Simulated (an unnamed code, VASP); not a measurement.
# CoSi2: VASP beside the unnamed code, part 2 of 2

Aim: how closely do two programs agree when they are given the same cell, functional and k mesh? The cell is taken from a series of runs on this material, whose earlier steps may have relaxed, scaled, displaced or heated it; both programs get it as it stands.

VASP 6.6.1 and the unnamed code.

So far: Set-up; VASP: zone-centre phonons, PBEsol.

## 3. The unnamed code: zone-centre phonons, PBEsol

Level of this step: the unnamed code beside VASP: Kohn-Sham DFT, plane waves, PBEsol (unnamed code).

The unnamed code runs on its PAW soft_1 files.

The same cell, functional, mesh and smearing now go to the unnamed code, which takes its cutoff from its data sets.

The input, input.yaml:

```yaml
crystal:
  lattice:
    - [0.0, 2.7359632745, 2.5712742758]
    - [2.7359632745, 0.0, 2.5712742758]
    - [2.7359632745, 2.7359632745, 0.0]
  atoms:
    - { symbol: Si, position: [0.25, 0.25, 0.25] }
    - { symbol: Si, position: [0.75, 0.75, 0.75] }
    - { symbol: Co, position: [0.0, 0.0, 0.0] }
kpoints:
  mp_grid: { grid: [16, 16, 16] }
hamiltonian:
  xc: pbesol
  pseudopotentials: { kind: paw, paw: { folder: soft_1 }, xc_functional: pbe }
scf:
  occupations: { method: methfessel_paxton, width: 0.2 }
output:
  eigenvalues: true
phonons:
  method: dfpt
```

Launch:

```
> dft run input.yaml --threads 4 --pin off --max-ram 10240MiB --backend cpu --events-out ev --progress --plain --runs-dir out
```

Numbers of over 12 decimals in the logs are rounded to 6 here.

The program printed:

```text
zone centre: on kpoints.mp_grid the ground state, and the responses unless they are solved on pairs of k-points, stand on 621 of the mesh's 4096 k-points, reduced under 4 symmetry operations, with k and −k counted as one. Each operation leaves every solved displacement unchanged or reverses it
Engine: dft, x86_64-unknown-linux-gnu
Pseudopotentials: kind: paw
Pseudopotential: Si, paw, valence charge 4, recommended cutoff 420 eV (normal), soft_1/Si.paw
Pseudopotential: Co, paw, valence charge 17, recommended cutoff 420 eV (normal), soft_1/Co.paw
Functional definition: PBEsol
  exchange = pbesol_x
  correlation = pbesol_c
Crystal: 3 atoms, lattice volume = 38.495 Å³
Basis set: ecut = 420 eV, 757 PW (Γ), exchange–correlation on 54×54×54 points (8 copies of the dense FFT grid, shifted against one another)
Bands: 17, of which v1, the nominal top of the filled ones, is band 13 counted from 1 (12 counted from 0)
Symmetry: 16 space group operations
k-points: 621 of 4096 (irreducible under 4 space group operations, time reversal used)
Non-local potential: Si, projectors of the file, l = 0: 2, l = 1: 2, l = 2: 1
Non-local potential: Co, projectors of the file, l = 0: 3, l = 1: 2, l = 2: 3, l = 3: 1
PAW form: soft (Blöchl's): semilocal exchange-correlation on the pseudo side does not see the compensation charge
PAW frozen core: Si, regenerated for the run's functional, and the local potential with it (the file was generated under x = pbe(κ = 0.804, μ = 0.219515), c = pbe(β = 0.066725))
PAW frozen core: Co, regenerated for the run's functional, and the local potential with it (the file was generated under x = pbe(κ = 0.804, μ = 0.219515), c = pbe(β = 0.066725))
PAW one-centre angular grid: Si, 110 points (default); XC on 64 Gauss nodes
PAW one-centre angular grid: Co, 590 points (default); XC on 64 Gauss nodes
Initial density: superposition of atomic densities (chi_scale 0.1, normalization cell, long waves kept (reshape's long-wave potential 0.00 eV rms))
Initial wavefunctions: pseudopotential atomic-orbital guess
Functional: x = pbesol(κ = 0.804, μ = 0.123457), c = pbesol(β = 0.046)
SCF iter   1: F=—  HF=-6338.923855 eV  |F-HF|=—  |Δ(HF+E_count)|=         —  Δρ=1.40e-1  dr2=8.41e0  ethr=3.10e-3  ⟨swp⟩=5.2  Hψ=53614  notcnv=0
preconditioner: auto → Kerker (q_TF=auto, 2.539 Å⁻¹)  [metal: Δε(μ)=0.009 eV  Ē_g=8.698 eV  σ=0.200 eV  W_gap=0.04  n_scr=14 (ndim 8)  ℏωp=24.7 eV  f_vac=0.000  D(μ)=0.97/eV (n_scr^D=8)]
SCF iter   2: F=—  HF=-6338.164125 eV  |F-HF|=—  |Δ(HF+E_count)|=   7.60e-1  S|Δr|=    0.00e0  Δρ=5.92e-2  dr2=2.09e0  ethr=3.10e-3  ⟨swp⟩=2.5  Hψ=21421  notcnv=0  defer=106
SCF iter   3: F=—  HF=-6337.702436 eV  |F-HF|=—  |Δ(HF+E_count)|=   4.62e-1  S|Δr|=    0.00e0  Δρ=2.04e-2  dr2=2.28e-1  ethr=3.10e-3  ⟨swp⟩=2.2  Hψ=18295  notcnv=0  defer=106
SCF iter   4: F=—  HF=-6337.675437 eV  |F-HF|=—  |Δ(HF+E_count)|=   2.70e-2  S|Δr|=    0.00e0  Δρ=9.55e-3  dr2=2.56e-2  ethr=9.10e-4  ⟨swp⟩=1.1  Hψ=15558  notcnv=0  defer=99
SCF iter   5: F=—  HF=-6337.674444 eV  |F-HF|=—  |Δ(HF+E_count)|=   9.93e-4  S|Δr|=    0.00e0  Δρ=3.37e-3  dr2=5.63e-3  ethr=1.02e-4  ⟨swp⟩=1.1  Hψ=10803  notcnv=0  defer=91
SCF iter   6: F=—  HF=-6337.673691 eV  |F-HF|=—  |Δ(HF+E_count)|=   7.53e-4  S|Δr|=    0.00e0  Δρ=8.06e-4  dr2=4.37e-4  ethr=2.25e-5  ⟨swp⟩=1.0  Hψ=10538  notcnv=0  defer=91
SCF iter   7: F=—  HF=-6337.673687 eV  |F-HF|=—  |Δ(HF+E_count)|=   3.76e-6  S|Δr|=    0.00e0  Δρ=1.52e-4  dr2=1.41e-5  ethr=1.75e-6  ⟨swp⟩=2.2  Hψ=15480  notcnv=0  defer=91
SCF iter   8: F=—  HF=-6337.673689 eV  |F-HF|=—  |Δ(HF+E_count)|=   2.03e-6  S|Δr|=    0.00e0  Δρ=2.11e-5  dr2=2.11e-7  ethr=5.62e-8  ⟨swp⟩=2.1  Hψ=13285  notcnv=0  defer=91
SCF iter   9: F=—  HF=-6337.673689 eV  |F-HF|=—  |Δ(HF+E_count)|=   3.27e-7  S|Δr|=    0.00e0  Δρ=5.40e-6  dr2=9.89e-9  ethr=8.44e-10  ⟨swp⟩=2.0  Hψ=15432  notcnv=0  defer=91
SCF iter  10: F=—  HF=-6337.673689 eV  |F-HF|=—  |Δ(HF+E_count)|=  8.73e-10  S|Δr|=    0.00e0  Δρ=8.36e-7  dr2=2.80e-10  ethr=3.96e-11  ⟨swp⟩=2.5  Hψ=15972  notcnv=0  defer=91
SCF iter  11: F=—  HF=-6337.673689 eV  |F-HF|=—  |Δ(HF+E_count)|=  2.64e-11  S|Δr|=    0.00e0  Δρ=1.81e-7  dr2=1.25e-11  ethr=1.12e-12  ⟨swp⟩=2.2  Hψ=16622  notcnv=0  defer=91
SCF iter  12: F=-6337.673689 eV  HF=-6337.673689 eV  |F-HF|=1.82e-12  |Δ(HF+E_count)|=  9.09e-13  S|Δr|=    0.00e0  Δρ=7.18e-8  dr2=1.36e-12  ethr=1.00e-12  ⟨swp⟩=5.7  Hψ=43042  notcnv=0
SCF 1 converged in 12 iterations: F = -6337.673689 eV  dr2 = 1.36e-12
  greatest PAW one-centre occupation: 1.000 electrons in one spin orbital (limit 2), on the Co atom at site 2 (counted from 0), in its partial waves of l = 1
DFPT response loops at Γ: preconditioner auto → Kerker (q_TF=auto, 2.539 Å⁻¹) (partly filled bands, converged f_vac=0.000); β = 1.00, the filter's whole step (`scf.mixing.beta` (0.50) is not read by the response loops under this deck's `scf.mixing.preconditioner`; to damp them name `kerker` or `kerker_dos`, under which they read `scf.mixing.beta`, and type it under 1.00, their step now; both keys bind the ground state too); Broyden in place of MSR1
SCF converged after 12 iterations
Stability not checked: this state was not tested for a lower state beside it, because cold or Methfessel-Paxton smearing, or corrected tetrahedra, fill the levels in a way that the test cannot read (fill_not_monotonic; see scf.lower_state_search)
Free energy (F): -6337.673689 eV
Harris-Foulkes:  -6337.673689 eV  (|F-HF|=1.82e-12)
Internal energy: -6337.674367 eV  (E = F + TS)
E sigma→0 (E₀):  -6337.673858 eV
Entropy (-TS):   0.000678 eV (0.226 meV/atom)
Fermi energy:    12.712230 eV
--- Per-component energies (eV) ---
  E_band       = -286.398881
  E_kinetic    = 383.989099
  E_local      = -3911.693434  (includes V_loc(G=0)·N_el)
  E_nonlocal   = 480.687136
  E_hartree    = 1771.113089
  E_xc         = -207.985307
  E_vxc        = -220.103861  (∫ρ·V_xc dr)
  E_paw        = -2536.381576  (= ΣΔE_a)
  E_vpaw       = -561.503952  (= ΣTr[D̂ρ^β])
  E_aug_tail   = 0.000037  (compensation charges beyond the density's cutoff)
  E_ewald      = -2317.654952
  E_core_change = 0.251541  (= ΣΔE_core)
  E_smearing   = 0.000678  (= −TS)
  E_closure    = 0.000000  (closes the sum)
  Σ components = -6337.673689   (vs F -6337.673689, Δ=0.00e0)
--- Band table (eV; the first three rows and the last of 621) ---
  k-point 0: bands = [... 9 lower, 10.9709, 13.5161, 15.6161, 15.9169, 15.9169, 16.4400, 16.4400, 16.5772]
  k-point 1: bands = [... 9 lower, 10.9517, 13.5736, 14.8924, 15.5229, 15.6785, 16.5747, 16.8148, 17.4417]
  k-point 2: bands = [... 9 lower, 10.9018, 13.3579, 14.3961, 14.9554, 15.1117, 16.8927, 16.9434, 17.6076]
  k-point 620: bands = [... 9 lower, 10.8213, 10.8213, 10.9487, 11.3697, 14.0312, 15.4018, 21.4226, 22.1504]
--- Phonons (Γ-DFPT): 4 representative perturbations + reference, on 621 of 4096 k-points (Σ response iterations 12) ---
  k mesh reduced under 4 symmetry operations, with k and −k counted as one. Each operation leaves every solved displacement unchanged or reverses it
  ASR residual: 2.038e-5 → 0.000e0 eV/Å²; symmetrization residual: 1.292e-6 eV/Å²
  ASR residual per site (eV/Å²): 8.44e-6 8.44e-6 2.04e-5
  Γ frequencies (cm⁻¹): 0.00 0.00 0.00 298.55 298.55 323.27 323.27 327.04 378.97
  non-analytic LO–TO correction: not included (Born effective charges unavailable; polar crystals: no LO–TO splitting at Γ)
```

It took 2.5 min on 4 threads of Intel Xeon at 2.50GHz (Skylake/Cascade Lake), shared host; peak memory 1.4 GiB.

## 4. Side by side

Known differences besides the potentials themselves: the data sets hold 25 valence electrons in the unnamed code (on its PAW soft_1 files) and 17 in VASP; the cutoff is 420 eV in the unnamed code and 600 eV in VASP; the unnamed code makes its cores anew for this functional, VASP keeps those of its PBE data sets. Total energies have different zeros and are not compared.

The two programs side by side:

```csv
quantity,unnamed code,VASP,difference
optical mode 1 to 2 (cm⁻¹),298.6,299.2,-0.23 %
optical mode 3 to 4 (cm⁻¹),323.3,325.6,-0.70 %
optical mode 5 (cm⁻¹),327.0,328.7,-0.49 %
optical mode 6 (cm⁻¹),379.0,381.8,-0.74 %
```

Modes are paired by rising frequency, not by their patterns, so a pair may set unlike modes beside each other; they are those without the splitting of longitudinal modes.

## 5. What came out

* r.m.s. difference of the optical zone-centre modes, each program's sorted by frequency (zone-centre phonons, PBEsol): 1.9 cm⁻¹
* difference in optical mode 6 (zone-centre phonons, PBEsol): -0.7 %

In words: The r.m.s. difference of the optical zone-centre modes, each program's sorted by frequency is 1.9 cm⁻¹ (zone-centre phonons, PBEsol). The data sets hold unlike numbers of valence electrons (25 in the unnamed code and 17 in VASP), so part of the differences may come from the potentials. Among the rows given in per cent, the largest difference of the zone-centre phonons, PBEsol pair is in optical mode 6, -0.7 %. How closely two codes agree says nothing of how well the functional describes the real material.

[Lines on the potential files, build, host, timing and source positions are cut from VASP's logs without a mark.]

[Logs are printed without paths, hosts, clocks, repeated set-up lines and the standing remarks that a program may print on its own settings, such as how far it seeks lower states.]

[Hosts, paths, dates, database ids (printed as entryN), source tags and the programs' standing remarks are cut or masked in the printed files.]

[VASP runs that did not converge can be left out without a line of their own.]
